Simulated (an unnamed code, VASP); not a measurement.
**HfSO (P2_13): VASP beside the unnamed code**

Wanted: the spread between two codes on one cell, functional and k mesh. The cell is taken from a series of runs on this material, whose earlier steps may have relaxed, scaled, displaced or heated it; both programs get it as it stands.

Calculated with the unnamed code; plane waves, with VASP 6.6.1 beside it; r2SCAN.

## (1) Set-up

It takes space group P2_13 (No. 198, cubic). Conventional cell: a = 5.660 Å, b = 5.660 Å, c = 5.660 Å, α = 90.00°, β = 90.00°, γ = 90.00°. Nearest to Hf lie 3 O at 2.07 Å and 4 S at 2.56 to 2.70 Å. S has 4 Hf at 2.56 to 2.70 Å nearest. O has 3 Hf at 2.07 Å nearest. Farther neighbours and most contacts between anions are not listed.

Coordinates:

```
Hf S O
1.0
     5.65966    0.00000    0.00000
     0.00000    5.65966    0.00000
     0.00000    0.00000    5.65966
Hf S O
4 4 4
Cartesian
  3.8459 4.6436 1.0161
  4.6436 1.0161 3.8459
  1.0161 3.8459 4.6436
  1.8138 1.8138 1.8138
  5.1978 2.3679 0.4619
  0.4619 5.1978 2.3679
  2.3679 0.4619 5.1978
  3.2917 3.2917 3.2917
  2.2915 3.3681 0.5383
  3.3681 0.5383 2.2915
  5.1214 5.1214 5.1214
  0.5383 2.2915 3.3681
```

## (2) VASP: relaxation of cell and atoms, r2SCAN

The relaxed volume is the usual yardstick between codes: in a stiff, nearly cubic crystal its relative difference is about their pressure difference at one cell divided by the bulk modulus.

Lines of VASP's logs that name or quote its potential files are left out.

Input file INCAR:

```
SYSTEM = HfSO
PREC = Accurate
ENCUT = 660
EDIFF = 1E-07
NELM = 120
ISMEAR = -1
SIGMA = 0.01
LREAL = .FALSE.
ALGO = Normal
METAGGA = R2SCAN
LASPH = .TRUE.
NBANDS = 56
LORBIT = 11
LWAVE = .FALSE.
LCHARG = .FALSE.
ISIF = 3
IBRION = 2
NSW = 80
EDIFFG = -0.005
GGA_COMPAT = .FALSE.
NELMIN = 4
EFERMI = MIDGAP
LMIXTAU = .TRUE.
KPAR = 2
```

Input file POSCAR:

```
HfSO
1.0
    5.6596570000      0.0000000000      0.0000000000
    0.0000000000      5.6596570000      0.0000000000
    0.0000000000      0.0000000000      5.6596570000
Hf S O
4 4 4
Direct
    0.6795267805      0.8204733962      0.1795267805
    0.8204733962      0.1795267805      0.6795267805
    0.1795267805      0.6795267805      0.8204733962
    0.3204733962      0.3204733962      0.3204733962
    0.9183904608      0.4183904608      0.0816097159
    0.0816097159      0.9183904608      0.4183904608
    0.4183904608      0.0816097159      0.9183904608
    0.5816097159      0.5816097159      0.5816097159
    0.4048895101      0.5951106666      0.0951106666
    0.5951106666      0.0951106666      0.4048895101
    0.9048895101      0.9048895101      0.9048895101
    0.0951106666      0.4048895101      0.5951106666
```

Input file KPOINTS:

```
Automatic mesh
0
Gamma
5 5 5
0 0 0
```

The projector-augmented-wave data sets are Hf_pv, S and O (PBE family, release 64).

Run with:

```console
> mpirun -np 2 vasp_std
```

Numbers of over 12 decimals in the logs are rounded to 6 here.

What it wrote:

```text
[banner, memory and clock lines left out]
running    2 mpi-ranks, on    1 nodes
 distrk:  each k-point on    1 cores,    2 groups
 distr:  one band on    1 cores,    1 groups

 POSCAR found type information on POSCAR HfS O
 POSCAR found :  3 types and      12 ions
|                                                                             |
|               ----> ADVICE to this user running VASP <----                  |
|                                                                             |
|     You enforced a specific xc type in the INCAR file but a different       |
|     [... a line on the potential file left out ...]
|     I HOPE YOU KNOW WHAT YOU ARE DOING!                                     |
|                                                                             |

 LDA part: xc-table for (None), standard interpolation
 POSCAR, INCAR and KPOINTS ok, starting setup
 FFT: planning ... GRIDC
 FFT: planning ... GRID_SOFT
 FFT: planning ... GRID
 WAVECAR not read
 entering main loop
       N       E                     dE             d eps       ncg     rms          rms(c)
DAV:   1     0.421271095321E+03    0.42127E+03   -0.55187E+04  1232   0.186E+03
DAV:   2    -0.260033900717E+03   -0.68130E+03   -0.65809E+03  1496   0.420E+02
DAV:   3    -0.307500553481E+03   -0.47467E+02   -0.47128E+02  1464   0.903E+01
DAV:   4    -0.308440611711E+03   -0.94006E+00   -0.93684E+00  1576   0.139E+01
DAV:   5    -0.308455594181E+03   -0.14982E-01   -0.14968E-01  1488   0.170E+00    0.106E+02
DAV:   6    -0.276355127932E+03    0.32100E+02   -0.52160E+01  1472   0.311E+01    0.755E+01
DAV:   7    -0.268301298432E+03    0.80538E+01   -0.10896E+01  1480   0.156E+01    0.205E+01
DAV:   8    -0.277053598727E+03   -0.87523E+01   -0.94456E+00  1368   0.139E+01    0.161E+01
DAV:   9    -0.270321835936E+03    0.67318E+01   -0.16792E+00  1312   0.845E+00    0.447E+00
DAV:  10    -0.271137381733E+03   -0.81555E+00   -0.18175E+00  1440   0.605E+00    0.227E+00
DAV:  11    -0.270745020683E+03    0.39236E+00   -0.44432E-01  1304   0.437E+00    0.343E+00
DAV:  12    -0.270887862039E+03   -0.14284E+00   -0.12988E-01  1456   0.190E+00    0.457E-01
DAV:  13    -0.270893282429E+03   -0.54204E-02   -0.12216E-02  1552   0.639E-01    0.302E-01
DAV:  14    -0.270906471126E+03   -0.13189E-01   -0.22890E-02  1376   0.881E-01    0.203E-01
DAV:  15    -0.270907054988E+03   -0.58386E-03   -0.27794E-03  1408   0.326E-01    0.281E-01
DAV:  16    -0.270907455386E+03   -0.40040E-03   -0.34128E-04  1504   0.803E-02    0.200E-01
DAV:  17    -0.270909893007E+03   -0.24376E-02   -0.10863E-03  1368   0.187E-01    0.335E-02
DAV:  18    -0.270909938300E+03   -0.45293E-04   -0.17317E-04  1552   0.672E-02    0.803E-02
DAV:  19    -0.270909963379E+03   -0.25079E-04   -0.20556E-05  1472   0.284E-02    0.222E-02
DAV:  20    -0.270909958415E+03    0.49640E-05   -0.75652E-06  1480   0.156E-02    0.860E-03
DAV:  21    -0.270909961368E+03   -0.29535E-05   -0.18537E-06  1320   0.803E-03    0.128E-02
DAV:  22    -0.270909963260E+03   -0.18912E-05   -0.22020E-06  1376   0.110E-02    0.233E-03
DAV:  23    -0.270909963481E+03   -0.22184E-06   -0.42493E-07  1280   0.342E-03    0.764E-04
DAV:  24    -0.270909963569E+03   -0.87623E-07   -0.13833E-08   848   0.900E-04
   1 F= -.27090996E+03 E0= -.27090996E+03  d E =-.270910E+03
[...]
2 F= -.27091005E+03 E0= -.27091005E+03  d E =-.900573E-04
[...]
3 F= -.27091008E+03 E0= -.27091008E+03  d E =-.116203E-03
[...]
4 F= -.27091008E+03 E0= -.27091008E+03  d E =-.118585E-03
[...]
5 F= -.27091010E+03 E0= -.27091010E+03  d E =-.196009E-04
 trial-energy change:   -0.000020  1 .order   -0.000021   -0.000074    0.000032
 step:   0.4969(harm=  0.5084)  dis= 0.00028  next Energy=  -270.910107 (dE=-0.247E-04)
 bond charge predicted
       N       E                     dE             d eps       ncg     rms          rms(c)
DAV:   1    -0.270910111351E+03   -0.95454E-05   -0.19322E-03  1232   0.223E-01    0.771E-02
DAV:   2    -0.270910108820E+03    0.25302E-05   -0.98484E-05  1432   0.468E-02    0.177E-02
DAV:   3    -0.270910106520E+03    0.23006E-05   -0.38633E-06  1464   0.106E-02    0.867E-03
DAV:   4    -0.270910106181E+03    0.33921E-06   -0.23787E-06  1480   0.802E-03    0.621E-03
DAV:   5    -0.270910106475E+03   -0.29421E-06   -0.60299E-07  1328   0.542E-03    0.581E-03
DAV:   6    -0.270910107023E+03   -0.54809E-06   -0.28697E-07  1168   0.298E-03    0.189E-03
DAV:   7    -0.270910106936E+03    0.87228E-07   -0.25963E-07  1024   0.324E-03
   6 F= -.27091011E+03 E0= -.27091011E+03  d E =-.247818E-04
 curvature:  -0.48 expect dE=-0.385E-05 dE for cont linesearch -0.217E-06
 trial: gam= 0.00135 g(F)=  0.760E-05 g(S)=  0.359E-06 ort = 0.931E-05 (trialstep = 0.682E+00)
 search vector abs. value=  0.798E-05
 reached required accuracy - stopping structural energy minimisation
```

OUTCAR, selected parts (step 2):

```text
ion  position               nearest neighbor table
   1  0.680  0.820  0.180-   9 2.07  10 2.07  11 2.07   7 2.56   6 2.70   5 2.70   8 2.70   3 3.57
                             4 3.57   2 3.57   2 3.57   4 3.57   3 3.57
   2  0.820  0.180  0.680-  10 2.07  11 2.07  12 2.07   6 2.56   5 2.70   7 2.70   8 2.70   3 3.57
                             4 3.57   1 3.57   1 3.57   3 3.57   4 3.57
   3  0.180  0.680  0.820-   9 2.07  11 2.07  12 2.07   5 2.56   6 2.70   7 2.70   8 2.70   2 3.57
                             4 3.57   1 3.57   4 3.57   2 3.57   1 3.57
   4  0.320  0.320  0.320-   9 2.07  10 2.07  12 2.07   8 2.56   6 2.70   7 2.70   5 2.70   2 3.57
                             3 3.57   1 3.57   3 3.57   1 3.57   2 3.57
   5  0.918  0.418  0.082-   3 2.56   2 2.70   1 2.70   4 2.70
   6  0.082  0.918  0.418-   2 2.56   1 2.70   3 2.70   4 2.70
   7  0.418  0.082  0.918-   1 2.56   2 2.70   3 2.70   4 2.70
   8  0.582  0.582  0.582-   4 2.56   2 2.70   3 2.70   1 2.70
   9  0.405  0.595  0.095-   1 2.07   3 2.07   4 2.07
  10  0.595  0.095  0.405-   1 2.07   2 2.07   4 2.07
  11  0.905  0.905  0.905-   1 2.07   2 2.07   3 2.07
  12  0.095  0.405  0.595-   2 2.07   3 2.07   4 2.07

  LATTYP: Found a simple cubic cell.
 ALAT       =     5.6596570000

 Subroutine GETGRP returns: Found 12 space group operations
 (whereof  3 operations were pure point group operations)

The static configuration has the point symmetry C_3 .
 The point group associated with its full space group is T   .

 Found     11 irreducible k-points:

   k-points           NKPTS =     11   k-points in BZ     NKDIM =     11   number of bands    NBANDS=     56

   dimension x,y,z NGX =    48 NGY =   48 NGZ =   48
   dimension x,y,z NGXF=    96 NGYF=   96 NGZF=   96

   ENCUT  =  660.0 eV  48.51 Ry    6.96 a.u.  11.86 11.86 11.86*2*pi/ulx,y,z

   NELECT =      88.0000    total number of electrons

 k-points in reciprocal lattice and weights: Automatic mesh
   0.00000000  0.00000000  0.00000000       0.008
   0.20000000  0.00000000  0.00000000       0.048
   0.40000000  0.00000000  0.00000000       0.048
   0.20000000  0.20000000  0.00000000       0.096
   0.40000000  0.20000000  0.00000000       0.096
  -0.20000000  0.40000000  0.00000000       0.096
   0.40000000  0.40000000  0.00000000       0.096
   0.20000000  0.20000000  0.20000000       0.064
   0.40000000  0.20000000  0.20000000       0.192
   0.40000000  0.40000000  0.20000000       0.192
   0.40000000  0.40000000  0.40000000       0.064

 average (electrostatic) potential at core
       1 -43.4240       2 -43.4240       3 -43.4240       4 -43.4240       5 -88.2951
       6 -88.2951       7 -88.2951       8 -88.2951       9 -74.0569      10 -74.0569
      11 -74.0569      12 -74.0569

 E-fermi :   5.9249

 k-point     1 :       0.0000    0.0000    0.0000
  band No.  band energies     occupation
    ...
     40       2.5759      2.00000
     41       3.6059      2.00000
     42       4.2829      2.00000
     43       4.2829      2.00000
     44       4.2829      2.00000
     45       8.4549      0.00000
     46       8.4549      0.00000
     47       8.5185      0.00000
     48       8.5185      0.00000
     49       8.5185      0.00000
    ...

 k-point     2 :       0.2000    0.0000    0.0000
  band No.  band energies     occupation
    ...
     40       2.8870      2.00000
     41       3.6867      2.00000
     42       3.7282      2.00000
     43       4.1111      2.00000
     44       4.1950      2.00000
     45       8.2977      0.00000
     46       8.4333      0.00000
     47       8.4718      0.00000
     48       8.4911      0.00000
     49       8.7606      0.00000
    ...

 k-point     3 :       0.4000    0.0000    0.0000
  band No.  band energies     occupation
    ...
     40       3.0317      2.00000
     41       3.3668      2.00000
     42       3.7821      2.00000
     43       3.7962      2.00000
     44       3.9462      2.00000
     45       8.3004      0.00000
     46       8.3349      0.00000
     47       8.3695      0.00000
     48       8.4346      0.00000
     49       8.8295      0.00000
    ...

  Total        0.0054578      0.0054578      0.0054578      0.0000000      0.0000000      0.0000000
  in kB        0.0482384      0.0482384      0.0482384      0.0000000      0.0000000      0.0000000
  external PRESSURE =       0.0482384 kB  Pullay stress =       0.0000000 kB

  energy-cutoff  :      660.00
  volume of cell :      181.27
      direct lattice vectors                 reciprocal lattice vectors
     5.659488114 -0.000000000 -0.000000000     0.176694425  0.000000000 -0.000000000
    -0.000000000  5.659488114  0.000000000     0.000000000  0.176694425  0.000000000
     0.000000000 -0.000000000  5.659488114     0.000000000 -0.000000000  0.176694425

 POSITION                                       TOTAL-FORCE (eV/Angst)
 -----------------------------------------------------------------------------------
      3.84682      4.64241      1.01708        -0.002471      0.002471     -0.002471
      4.64241      1.01708      3.84682         0.002471     -0.002471     -0.002471
      1.01708      3.84682      4.64241        -0.002471     -0.002471      0.002471
      1.81266      1.81266      1.81266         0.002471      0.002471      0.002471
      5.19813      2.36838      0.46136         0.000296      0.000296     -0.000296
      0.46136      5.19813      2.36838        -0.000296      0.000296      0.000296
      2.36838      0.46136      5.19813         0.000296     -0.000296      0.000296
      3.29111      3.29111      3.29111        -0.000296     -0.000296     -0.000296
      2.29027      3.36922      0.53947        -0.002632      0.002632      0.002632
      3.36922      0.53947      2.29027         0.002632      0.002632     -0.002632
      5.12002      5.12002      5.12002        -0.002632     -0.002632     -0.002632
      0.53947      2.29027      3.36922         0.002632     -0.002632      0.002632
 -----------------------------------------------------------------------------------
    total drift:                                0.000000      0.000000      0.000000

  FREE ENERGIE OF THE ION-ELECTRON SYSTEM (eV)
  ---------------------------------------------------
  free  energy   TOTEN  =      -270.9101069358 eV

  energy  without entropy=     -270.9101069358  energy(sigma->0) =     -270.91010694

 reached required accuracy - stopping structural energy minimisation

 total charge
# of ion       s       p       d       tot
------------------------------------------
    1        0.309   6.537   1.437   8.283
    2        0.309   6.537   1.437   8.283
    3        0.309   6.537   1.437   8.283
    4        0.309   6.537   1.437   8.283
    5        1.317   2.521   0.000   3.838
    6        1.317   2.521   0.000   3.838
    7        1.317   2.521   0.000   3.838
    8        1.317   2.521   0.000   3.838
    9        1.567   3.571   0.000   5.138
   10        1.567   3.571   0.000   5.138
   11        1.567   3.571   0.000   5.138
   12        1.567   3.571   0.000   5.138
--------------------------------------------------
tot         12.772  50.516   5.748  69.036

[... 3 further parts left out ...]
```

CONTCAR:

```
HfSO
   1.00000000000000
     5.6594881139521576   -0.0000000000000000   -0.0000000000000000
    -0.0000000000000000    5.6594881139521576    0.0000000000000000
     0.0000000000000000   -0.0000000000000000    5.6594881139521576
  Hf              S               O
     4     4     4
Direct
     0.6797125273234679    0.8202876493765308    0.1797125273234680
     0.8202876493765308    0.1797125273234680    0.6797125273234679
     0.1797125273234680    0.6797125273234679    0.8202876493765308
     0.3202876493765307    0.3202876493765307    0.3202876493765307
     0.9184797864448097    0.4184797864448097    0.0815203902551889
     0.0815203902551889    0.9184797864448097    0.4184797864448097
     0.4184797864448097    0.0815203902551889    0.9184797864448097
     0.5815203902551890    0.5815203902551890    0.5815203902551890
     0.4046783343266070    0.5953218423733916    0.0953218423733916
     0.5953218423733916    0.0953218423733916    0.4046783343266070
     0.9046783343266070    0.9046783343266070    0.9046783343266070
     0.0953218423733916    0.4046783343266070    0.5953218423733916
```

(Continued in part 2 of 2.)

[Lines on the potential files, build, host, timing and source positions are cut from VASP's logs without a mark.]

[Logs are printed without paths, hosts, clocks, repeated set-up lines and the standing remarks that a program may print on its own settings, such as how far it seeks lower states.]

[Hosts, paths, dates, database ids (printed as entryN), source tags and the programs' standing remarks are cut or masked in the printed files.]

[VASP runs that did not converge can be left out without a line of their own.]
